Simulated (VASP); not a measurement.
A run of VASP 6.6.1 is set up as follows.

File POSCAR:

```
TiRh
1.0
    2.9133000000      0.0000000000      0.0000000000
    0.0000000000      2.9133000000      0.0000000000
    0.0000000000      0.0000000000      3.3500000000
Ti Rh
1 1
Direct
    0.5000000000      0.5000000000      0.5000000000
    0.0000000000      0.0000000000      0.0000000000
```

File INCAR.step1:

```
PREC = Accurate ; ENCUT = 520
ISMEAR = 0 ; SIGMA = 0.15
LREAL = F ; LASPH = T
NELM = 100 ; NBANDS = 20
GGA = PE ; ALGO = Normal
EDIFF = 1E-4 ; LWAVE = T
LCHARG = F
```

INCAR.step2

```
PREC = Accurate ; ENCUT = 520
EDIFF = 1E-7 ; ISMEAR = 0
SIGMA = 0.15 ; LREAL = F
LASPH = T ; NELM = 100
ALGO = Normal ; ISIF = 2
LWAVE = F ; LCHARG = F
METAGGA = R2SCAN ; LMIXTAU = T
NBANDS = 20 ; ISTART = 1
```

The input KPOINTS:

```
Automatic mesh
0
Gamma
  16 16 14
```

Potentials or basis: VASP PAW PBE potentials, release 64 (Ti_sv, Rh_pv).

The run is started by

```sh
$ cat potpaw_PBE.64/Ti_sv/POTCAR potpaw_PBE.64/Rh_pv/POTCAR > POTCAR
$ cp INCAR.step1 INCAR
$ mpirun -np 1 vasp_std > vasp.out
$ cp INCAR.step2 INCAR
$ mpirun -np 1 vasp_std > vasp.out
```

Q: Predict the pressure.

A: 8.7 GPa.

Q: Estimate the band gap on the k mesh.

A: Zero (an odd number of electrons rules out a gap without spin polarisation).

Caveat: the cell differs from its parent crystal (strain -0.0250 x Voigt [1, 1, 0, 0, 0, 0]); the cell stands under pressure; the PAW data sets were made with another functional, which shifts forces and pressure a little.

Cost: the r2SCAN single point behind this (2 atoms in its input) took 19 min of wall time on one MPI rank of Intel Xeon 8259CL. The host was shared with other jobs, which can slow a run.
